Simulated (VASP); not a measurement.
# ThSO (P4/nmm) in VASP: notebook

ThSO is run at these levels: PBEsol; tasks: single point, relaxation of cell and atoms.

Program: VASP 6.6.1. These are calculated values, not measurements. Logs are shortened: lines on timing, memory, paths and dates and some standing lists are left out, and cuts for length are marked.

## Step 1: The cell of the first run

Symmetry: P4/nmm, No. 129, tetragonal system. The conventional cell has a = 3.958 Å, b = 3.958 Å, c = 6.747 Å, α = 90.00°, β = 90.00°, γ = 90.00°. Th (site symmetry 4mm) has 4 O at 2.40 Å and 5 S at 2.95 to 3.00 Å within 3.2 Å. Within 4.0 Å of S (site symmetry 4mm) lie 6 Th at 2.95 to 3.79 Å and 4 O at 3.14 Å and 8 S at 3.36 to 3.96 Å. O (site symmetry -4m2) has 4 Th at 2.40 Å and 4 O at 2.80 Å and 4 S at 3.14 Å within 3.2 Å.

## Step 2: Single point, PBEsol

Input file INCAR:

```
SYSTEM = ThSO
ALGO     = Normal         ! electronic algorithm
EDIFF    = 1E-6           ! SCF threshold, eV
ENCUT    = 600            ! plane-wave cutoff, eV
GGA      = PS             ! functional
GGA_COMPAT= .False.      
ISIF     = 2              ! what is computed and relaxed
ISMEAR   = 0              ! smearing method
LASPH    = .True.         ! aspherical terms in the spheres
LCHARG   = .False.        ! write CHGCAR
LMAXMIX  = 6              ! l up to which the mixer works
LREAL    = .False.        ! projectors in reciprocal space
LWAVE    = .False.        ! write WAVECAR
NBANDS   = 33             ! bands
NELM     = 200            ! most SCF steps
PREC     = Accurate       ! precision mode
SIGMA    = 0.1            ! smearing width, eV
```

Input file KPOINTS:

```
k-points
0
Gamma
  4 4 4
  0 0 0
```

Input file POSCAR:

```
ThSO
1.0
    3.9580000000      0.0000000000      0.0000000000
    0.0000000000      3.9580000000      0.0000000000
    0.0000000000      0.0000000000      6.7468000000
Th S O
2 2 2
Direct
    0.5000000000      0.0000000000      0.2007500000
    0.0000000000      0.5000000000      0.7992500000
    0.5000000000      0.0000000000      0.6383000000
    0.0000000000      0.5000000000      0.3617000000
    0.0000000000      0.0000000000      0.0000000000
    0.5000000000      0.5000000000      0.0000000000
```

Potentials or basis: VASP PAW PBE potentials, release 64 (Th, S, O).

Launch:

```sh
$ cat potpaw_PBE.64/Th/POTCAR potpaw_PBE.64/S/POTCAR potpaw_PBE.64/O/POTCAR > POTCAR
$ mpirun -np 1 vasp_std > vasp.out
```

OUTCAR:

```text
SYSTEM = ThSO
   EDIFF = 1E-6
   ENCUT = 600
   GGA = PS
   ISIF = 2
   ISMEAR = 0
   LASPH = .True.
   LREAL = .False.
   NELM = 200
   PREC = Accurate

 ion  position               nearest neighbor table
   1  0.500  0.000  0.201-   5 2.40   6 2.40   6 2.40   5 2.40   3 2.95   4 3.00   4 3.00   4 3.00
                             4 3.00
   2  0.000  0.500  0.799-   5 2.40   6 2.40   5 2.40   6 2.40   4 2.95   3 3.00   3 3.00   3 3.00
                             3 3.00
   3  0.500  0.000  0.638-   1 2.95   2 3.00   2 3.00   2 3.00   2 3.00
   4  0.000  0.500  0.362-   2 2.95   1 3.00   1 3.00   1 3.00   1 3.00
   5  0.000  0.000  0.000-   1 2.40   2 2.40   2 2.40   1 2.40
   6  0.500  0.500  0.000-   1 2.40   2 2.40   1 2.40   2 2.40

  LATTYP: Found a simple tetragonal cell.
 ALAT       =     3.9580000000
 C/A-ratio  =     1.7045982820

  Lattice vectors:

 A1 = (   3.9580000000,   0.0000000000,   0.0000000000)
 A2 = (   0.0000000000,   3.9580000000,   0.0000000000)
 A3 = (   0.0000000000,   0.0000000000,   6.7468000000)

Analysis of symmetry for initial positions (statically):
=====================================================================
 Subroutine PRICEL returns:
 Original cell was already a primitive cell.

 Routine SETGRP: Setting up the symmetry group for a
 simple tetragonal supercell.

 Subroutine GETGRP returns: Found 16 space group operations
 (whereof  8 operations were pure point group operations)
 out of a pool of 16 trial point group operations.

The static configuration has the point symmetry D_2d.
 The point group associated with its full space group is D_4h.

Analysis of symmetry for dynamics (positions and initial velocities):
=====================================================================
 Subroutine PRICEL returns:
 Original cell was already a primitive cell.

 Routine SETGRP: Setting up the symmetry group for a
 simple tetragonal supercell.

 Subroutine GETGRP returns: Found 16 space group operations
 (whereof  8 operations were pure point group operations)
 out of a pool of 16 trial point group operations.

The dynamic configuration has the point symmetry D_2d.
 The point group associated with its full space group is D_4h.

 Subroutine INISYM returns: Found 16 space group operations
 (whereof  8 operations are pure point group operations),
 and found     1 'primitive' translations

----------------------------------------------------------------------------------------

                                     Primitive cell

  volume of cell :     105.6938

  direct lattice vectors                    reciprocal lattice vectors
     3.958000000  0.000000000  0.000000000     0.252652855  0.000000000  0.000000000
     0.000000000  3.958000000  0.000000000     0.000000000  0.252652855  0.000000000
     0.000000000  0.000000000  6.746800000     0.000000000  0.000000000  0.148218415

  length of vectors
     3.958000000  3.958000000  6.746800000     0.252652855  0.252652855  0.148218415

  position of ions in fractional coordinates (direct lattice)
     0.500000000  0.000000000  0.200750000
     0.000000000  0.500000000  0.799250000
     0.500000000  0.000000000  0.638300000
     0.000000000  0.500000000  0.361700000
     0.000000000  0.000000000  0.000000000
     0.500000000  0.500000000  0.000000000

  ion indices of the primitive-cell ions
   primitive index   ion index
                 1           1
                 2           2
                 3           3
                 4           4
                 5           5
                 6           6

----------------------------------------------------------------------------------------

 KPOINTS: k-points

Automatic generation of k-mesh.
 Grid dimensions read from file:
 generate k-points for:    4    4    4

 Generating k-lattice:

  Cartesian coordinates                     Fractional coordinates (reciprocal lattice)
     0.063163214  0.000000000  0.000000000     0.250000000  0.000000000  0.000000000
     0.000000000  0.063163214  0.000000000     0.000000000  0.250000000  0.000000000
     0.000000000  0.000000000  0.037054604     0.000000000  0.000000000  0.250000000

  Length of vectors
     0.063163214  0.063163214  0.037054604

  Shift w.r.t. Gamma in fractional coordinates (k-lattice)
     0.000000000  0.000000000  0.000000000

 Subroutine IBZKPT returns following result:
 ===========================================

 Found     18 irreducible k-points:

 Following reciprocal coordinates:
            Coordinates               Weight
  0.000000  0.000000  0.000000      1.000000
  0.250000  0.000000  0.000000      4.000000
  0.500000  0.000000  0.000000      2.000000
  0.250000  0.250000  0.000000      4.000000
  0.500000  0.250000  0.000000      4.000000
  0.500000  0.500000  0.000000      1.000000
[... 10 lines left out ...]
  0.500000  0.250000  0.500000      4.000000
  0.500000  0.500000  0.500000      1.000000
[... 55 lines left out ...]
   NGX = 15   NGY = 15   NGZ = 27

 number of electron      47.9999993 magnetization

 Free energy of the ion-electron system (eV)
  ---------------------------------------------------
  ext. energy  EPLUGINS =         0.00000000
  ---------------------------------------------------
  free energy    TOTEN  =       -54.05649904 eV

  energy without entropy =      -54.05649904  energy(sigma->0) =      -54.05649904

 E-fermi :   6.9696     XC(G=0): -11.2526

 val. band max:        6.5441412541   @ k =   0.0000   0.0000   0.0000
 cond. band min:       7.5022004511   @ k =   0.0000   0.0000   0.0000
 fundamental gap:      0.9580591970
 Fermi energy:         6.9695739511

 k-point     1 :       0.0000    0.0000    0.0000
  band No.  band energies     occupation
      1     -31.9376      2.00000
      2     -31.8488      2.00000
      3     -13.2774      2.00000
      4     -11.2148      2.00000
      5     -10.0281      2.00000
      6     -10.0281      2.00000
[... 25 lines left out ...]
     32      10.2381      0.00000
     33      10.3827      0.00000

 k-point     2 :       0.2500    0.0000    0.0000
  band No.  band energies     occupation
      1     -31.9092      2.00000
      2     -31.8462      2.00000
      3     -13.2487      2.00000
      4     -12.2046      2.00000
      5     -10.1358      2.00000
      6      -9.9248      2.00000
[... 25 lines left out ...]
     32      10.3498      0.00000
     33      10.3522      0.00000

 k-point     3 :       0.5000    0.0000    0.0000
  band No.  band energies     occupation
      1     -31.8622      2.00000
      2     -31.8622      2.00000
      3     -13.0428      2.00000
      4     -13.0428      2.00000
      5     -10.0770      2.00000
      6     -10.0770      2.00000
[... 25 lines left out ...]
     32      10.3008      0.00000
     33      10.4189      0.00000

 k-point     4 :       0.2500    0.2500    0.0000
  band No.  band energies     occupation
      1     -31.8848      2.00000
      2     -31.8401      2.00000
      3     -13.2631      2.00000
      4     -12.5945      2.00000
      5     -10.3204      2.00000
      6     -10.1689      2.00000
[... 25 lines left out ...]
     32      10.2726      0.00000
     33      10.2883      0.00000

 k-point     5 :       0.5000    0.2500    0.0000
  band No.  band energies     occupation
      1     -31.8471      2.00000
      2     -31.8471      2.00000
      3     -13.1536      2.00000
      4     -13.1536      2.00000
      5     -10.1233      2.00000
      6     -10.1233      2.00000
[... 388 lines left out ...]
 k-point    16 :       0.2500    0.2500    0.5000
  band No.  band energies     occupation
      1     -31.8833      2.00000
      2     -31.8416      2.00000
      3     -13.2760      2.00000
      4     -12.5888      2.00000
      5     -10.4884      2.00000
      6      -9.9449      2.00000
[... 25 lines left out ...]
     32      10.3034      0.00000
     33      10.3462      0.00000

 k-point    17 :       0.5000    0.2500    0.5000
  band No.  band energies     occupation
      1     -31.8471      2.00000
      2     -31.8471      2.00000
      3     -13.1624      2.00000
      4     -13.1624      2.00000
      5     -10.1982      2.00000
      6     -10.1982      2.00000
[... 25 lines left out ...]
     32      10.3350      0.00000
     33      10.5490      0.00000

 k-point    18 :       0.5000    0.5000    0.5000
  band No.  band energies     occupation
      1     -31.8319      2.00000
      2     -31.8319      2.00000
      3     -13.2911      2.00000
      4     -13.2911      2.00000
      5     -10.2365      2.00000
      6     -10.2365      2.00000
[... 25 lines left out ...]
     32      10.3179      0.00000
     33      10.5411      0.00000

------------------------ aborting loop because EDIFF is reached ----------------------------------------

  FORCE on cell =-STRESS in cart. coord.  units (eV):
  Direction    XX          YY          ZZ          XY          YZ          ZX
  --------------------------------------------------------------------------------------
  -------------------------------------------------------------------------------------
  Total       -1.7281179     -1.7281179     -1.8143527      0.0000000      0.0000000      0.0000000
  in kB      -26.1959727    -26.1959727    -27.5031774      0.0000000      0.0000000      0.0000000
  external PRESSURE =     -26.6317076 kB  Pullay stress =       0.0000000 kB

 VOLUME and BASIS-vectors are now :
 -----------------------------------------------------------------------------
  energy-cutoff  :      600.00
  volume of cell :      105.69
      direct lattice vectors                 reciprocal lattice vectors
     3.958000000  0.000000000  0.000000000     0.252652855  0.000000000  0.000000000
     0.000000000  3.958000000  0.000000000     0.000000000  0.252652855  0.000000000
     0.000000000  0.000000000  6.746800000     0.000000000  0.000000000  0.148218415

 POSITION                                       TOTAL-FORCE (eV/Angst)
 -----------------------------------------------------------------------------------
      1.97900      0.00000      1.35442        -0.000000     -0.000000     -0.199656
      0.00000      1.97900      5.39238         0.000000      0.000000      0.199656
      1.97900      0.00000      4.30648        -0.000000     -0.000000     -0.008428
      0.00000      1.97900      2.44032         0.000000     -0.000000      0.008428
      0.00000      0.00000      0.00000        -0.000000      0.000000      0.000000
      1.97900      1.97900      0.00000        -0.000000     -0.000000      0.000000
 -----------------------------------------------------------------------------------
    total drift:                                0.000000     -0.000000     -0.000000

  FREE ENERGIE OF THE ION-ELECTRON SYSTEM (eV)
  ---------------------------------------------------
  free  energy   TOTEN  =       -54.0564990377 eV

  energy  without entropy=      -54.0564990377  energy(sigma->0) =      -54.05649904
```

Wall time 2.5 min (1 thread of Intel Xeon 8259CL, shared host); peak memory 0.27 GiB.

Results:

| Property | Result |
| --- | --- |
| Free energy | -54.0565 eV |
| Pressure | -2.7 GPa |
| Largest force | 0.200 eV/Å |
| Band gap on the k mesh | 0.96 eV |

Forces in eV/Å, atoms in the order of the input:
```
Th   0.000  0.000 -0.200
Th   0.000  0.000  0.200
S    0.000  0.000 -0.008
S    0.000  0.000  0.008
O    0.000  0.000  0.000
O    0.000  0.000  0.000
```

Stress tensor (GPa, compression positive):
```
-2.62  0.00  0.00
 0.00 -2.62  0.00
 0.00  0.00 -2.75
```

Levels at points of the mesh, in eV from the valence-band top:
| k point | band 22 | band 23 | band 24 | band 25 | band 26 | band 27 |
| --- | --- | --- | --- | --- | --- | --- |
| (0.00, 0.00, 0.00) | -0.01 | 0.00 | 0.00 | 0.96 | 2.46 | 3.13 |
| (0.50, 0.00, 0.00) | -2.01 | -1.34 | -1.34 | 2.97 | 2.97 | 3.52 |
| (0.50, 0.50, 0.00) | -1.96 | -1.05 | -1.05 | 2.97 | 2.97 | 3.61 |
| (0.00, 0.00, 0.50) | -1.27 | -0.54 | -0.54 | 1.66 | 1.75 | 3.18 |
| (0.50, 0.00, 0.50) | -1.80 | -1.13 | -1.13 | 2.96 | 2.96 | 3.49 |
| (0.50, 0.50, 0.50) | -1.08 | -0.99 | -0.99 | 3.18 | 3.18 | 3.26 |

Caveat: the PAW data sets were made with another functional, which shifts forces and pressure a little; spin-orbit coupling is left out, which moves the levels of the heavy elements. A k mesh can miss the band edges.

## Step 3: Single point, PBEsol

This run uses another cell than the first one, of 17.29 Å³/atom.

Input file INCAR:

```
  ALGO = Normal
  EDIFF = 1E-6
  ENCUT = 600
  GGA = PS
  GGA_COMPAT = False
  ISIF = 2
  ISMEAR = 0
  LASPH = True
  LCHARG = True
  LELF = True
  LMAXMIX = 6
  LREAL = False
  LVHAR = True
  LWAVE = False
  NBANDS = 33
  NELM = 200
  PREC = Accurate
  SIGMA = 0.02
```

Input file KPOINTS:

```
k-points
0
Gamma
  8 8 4
```

Input file POSCAR:

```
ThSO
1.0
    3.9365200785      0.0000000000      0.0000000000
    0.0000000000      3.9365200785      0.0000000000
    0.0000000000      0.0000000000      6.6954107932
Th S O
2 2 2
Direct
    0.5000000000      0.0000000000      0.2003140772
    0.0000000000      0.5000000000      0.7996859228
    0.5000000000      0.0000000000      0.6381798009
    0.0000000000      0.5000000000      0.3618201991
    0.0000000000      0.0000000000      0.0000000000
    0.5000000000      0.5000000000      0.0000000000
```

Potentials or basis: VASP PAW PBE potentials, release 64 (Th, S, O).

Launch:

```sh
$ cat potpaw_PBE.64/Th/POTCAR potpaw_PBE.64/S/POTCAR potpaw_PBE.64/O/POTCAR > POTCAR
$ mpirun -np 1 vasp_std > vasp.out
```

Run time: 5.4 min. Hardware: 1 thread of Intel Xeon 8259CL, shared host; peak memory 0.36 GiB.

It converged, with:

```yaml
Free_energy: -54.0748 eV
Pressure: 0.2 GPa
Largest_force: 0.051 eV/Å
Band_gap_on_the_k_mesh: 0.91 eV
```

Forces on the atoms (eV/Å):
```
Th   0.000  0.000  0.051
Th   0.000  0.000 -0.051
S    0.000  0.000 -0.006
S    0.000  0.000  0.006
O    0.000  0.000  0.000
O    0.000  0.000  0.000
```

Levels at points of the mesh, in eV from the valence-band top:
```csv
k point,band 21,band 22,band 23,band 24,band 25,band 26,band 27,band 28
"(0.00, 0.00, 0.00)",-1.94,-0.02,0.00,0.00,0.91,2.47,3.15,3.36
"(0.50, 0.00, 0.00)",-2.08,-2.08,-1.39,-1.39,2.98,2.98,3.57,3.57
"(0.50, 0.50, 0.00)",-2.02,-2.02,-1.06,-1.06,2.99,2.99,3.65,3.65
"(0.00, 0.00, 0.50)",-1.33,-1.29,-0.56,-0.56,1.64,1.74,3.19,3.41
"(0.50, 0.00, 0.50)",-1.85,-1.85,-1.18,-1.18,2.97,2.97,3.52,3.52
"(0.50, 0.50, 0.50)",-1.10,-1.10,-1.00,-1.00,3.21,3.21,3.29,3.29
```

Caveat: the PAW data sets were made with another functional, which shifts forces and pressure a little; spin-orbit coupling is left out, which moves the levels of the heavy elements. A k mesh can miss the band edges.

## Step 4: Relaxation of cell and atoms, PBEsol

Input file INCAR:

```
SYSTEM = ThSO
  PREC = Accurate
  ENCUT = 600
  EDIFF = 1E-7
  ISMEAR = 0
  SIGMA = 0.02
  LREAL = .FALSE.
  LASPH = .TRUE.
  NELM = 200
  ALGO = Normal
  ISIF = 3
  LWAVE = .FALSE.
  LCHARG = .FALSE.
  GGA = PS
  IBRION = 2
  NSW = 100
  EDIFFG = -0.002
  GGA_COMPAT = .FALSE.
  NELMIN = 4
  LMAXMIX = 6
```

Input file KPOINTS:

```
Automatic mesh
0
G
  8 8 4
  0 0 0
```

Input file POSCAR:

```
ThSO
1.0
    3.9580000000      0.0000000000      0.0000000000
    0.0000000000      3.9580000000      0.0000000000
    0.0000000000      0.0000000000      6.7468000000
Th S O
2 2 2
Direct
    0.5000000000      0.0000000000      0.2007500000
    0.0000000000      0.5000000000      0.7992500000
    0.5000000000      0.0000000000      0.6383000000
    0.0000000000      0.5000000000      0.3617000000
    0.0000000000      0.0000000000      0.0000000000
    0.5000000000      0.5000000000      0.0000000000
```

Launch:

```sh
$ cat potpaw_PBE.64/Th/POTCAR potpaw_PBE.64/S/POTCAR potpaw_PBE.64/O/POTCAR > POTCAR
$ mpirun -np 1 vasp_std > vasp.out
```

Wall time 23 min (1 thread of Intel Xeon 8259CL, shared host); peak memory 0.36 GiB.

It converged, with:

```yaml
Free_energy: -54.0767 eV
Relaxed_volume: 17.31 Å³/atom
Relaxed_cell: a = 3.938 Å, b = 3.938 Å, c = 6.699 Å, α = 90.00°, β = 90.00°, γ = 90.00°
Space_group_after_relaxing_to_0.1_Å: P4/nmm (No. 129)
Energy_gained_by_relaxing: 2.6 meV/atom
Ionic_steps: 11
Pressure_after_relaxing: 0.0 GPa
Band_gap_on_the_k_mesh: 0.91 eV
```

Step by step:
```csv
step,energy change (eV),largest force (eV/Å),pressure (GPa),volume (Å³)
1,0.0000,0.1988,-2.68,105.69
2,0.0251,0.4702,4.60,101.24
3,-0.0156,0.0444,-0.05,103.96
4,-0.0156,0.0494,0.00,103.93
5,-0.0157,0.0094,0.03,103.87
6,-0.0158,0.0086,0.04,103.84
7,-0.0158,0.0073,0.04,103.84
8,-0.0158,0.0077,-0.05,103.91
9,-0.0158,0.0076,-0.03,103.89
10,-0.0158,0.0045,0.01,103.87
11,-0.0158,0.0014,0.00,103.88
```

Final structure:
```
Th S O
1.0
     3.93790    0.00000    0.00000
     0.00000    3.93790    0.00000
     0.00000    0.00000    6.69882
Th S O
2 2 2
Direct
  0.50000 0.00000 0.20054
  0.00000 0.50000 0.79946
  0.50000 0.00000 0.63807
  0.00000 0.50000 0.36193
  0.00000 0.00000 0.00000
  0.50000 0.50000 0.00000
```

Levels at points of the mesh, in eV from the valence-band top:
| k point | band 22 | band 23 | band 24 | band 25 | band 26 | band 27 |
| --- | --- | --- | --- | --- | --- | --- |
| (0.00, 0.00, 0.00) | -0.02 | 0.00 | 0.00 | 0.91 | 2.47 | 3.15 |
| (0.50, 0.00, 0.00) | -2.08 | -1.39 | -1.39 | 2.98 | 2.98 | 3.57 |
| (0.50, 0.50, 0.00) | -2.01 | -1.06 | -1.06 | 2.99 | 2.99 | 3.65 |
| (0.00, 0.00, 0.50) | -1.29 | -0.55 | -0.55 | 1.63 | 1.74 | 3.19 |
| (0.50, 0.00, 0.50) | -1.85 | -1.18 | -1.18 | 2.97 | 2.97 | 3.52 |
| (0.50, 0.50, 0.50) | -1.10 | -0.99 | -0.99 | 3.21 | 3.21 | 3.29 |

Caveat: the PAW data sets were made with another functional, which shifts forces and pressure a little; spin-orbit coupling is left out, which moves the levels of the heavy elements. Expect the measured gap to be larger: semilocal functionals such as PBEsol lack the derivative discontinuity.

## Step 5: Overview

```tsv
task	cell	k mesh	smearing	gap on the mesh (eV)	pressure (GPa)	largest force (eV/Å)
single point	a = 3.958, b = 3.958, c = 6.747 Å, 6 atoms, atomic positions A	4 × 4 × 4	gaussian 0.1 eV	0.96	-2.7	0.20
single point	a = 3.937, b = 3.937, c = 6.695 Å, 6 atoms, atomic positions B	8 × 8 × 4	gaussian 0.02 eV	0.91	0.2	0.05
relaxation of cell and atoms	relaxed from a = 3.958, b = 3.958, c = 6.747 Å, 6 atoms, atomic positions A	8 × 8 × 4	gaussian 0.02 eV	0.91	0.0	-
```

Alike in all rows: level PBEsol; potentials or basis VASP PAW PBE potentials, release 64 (Th, S, O); no spin polarisation; cutoff (eV) 600.

Caveats: the PAW data sets were made with another functional, which shifts forces and pressure a little; spin-orbit coupling is left out, which moves the levels of the heavy elements.

Total energies depend on the potentials used, so only differences within one code and one set of settings carry meaning.
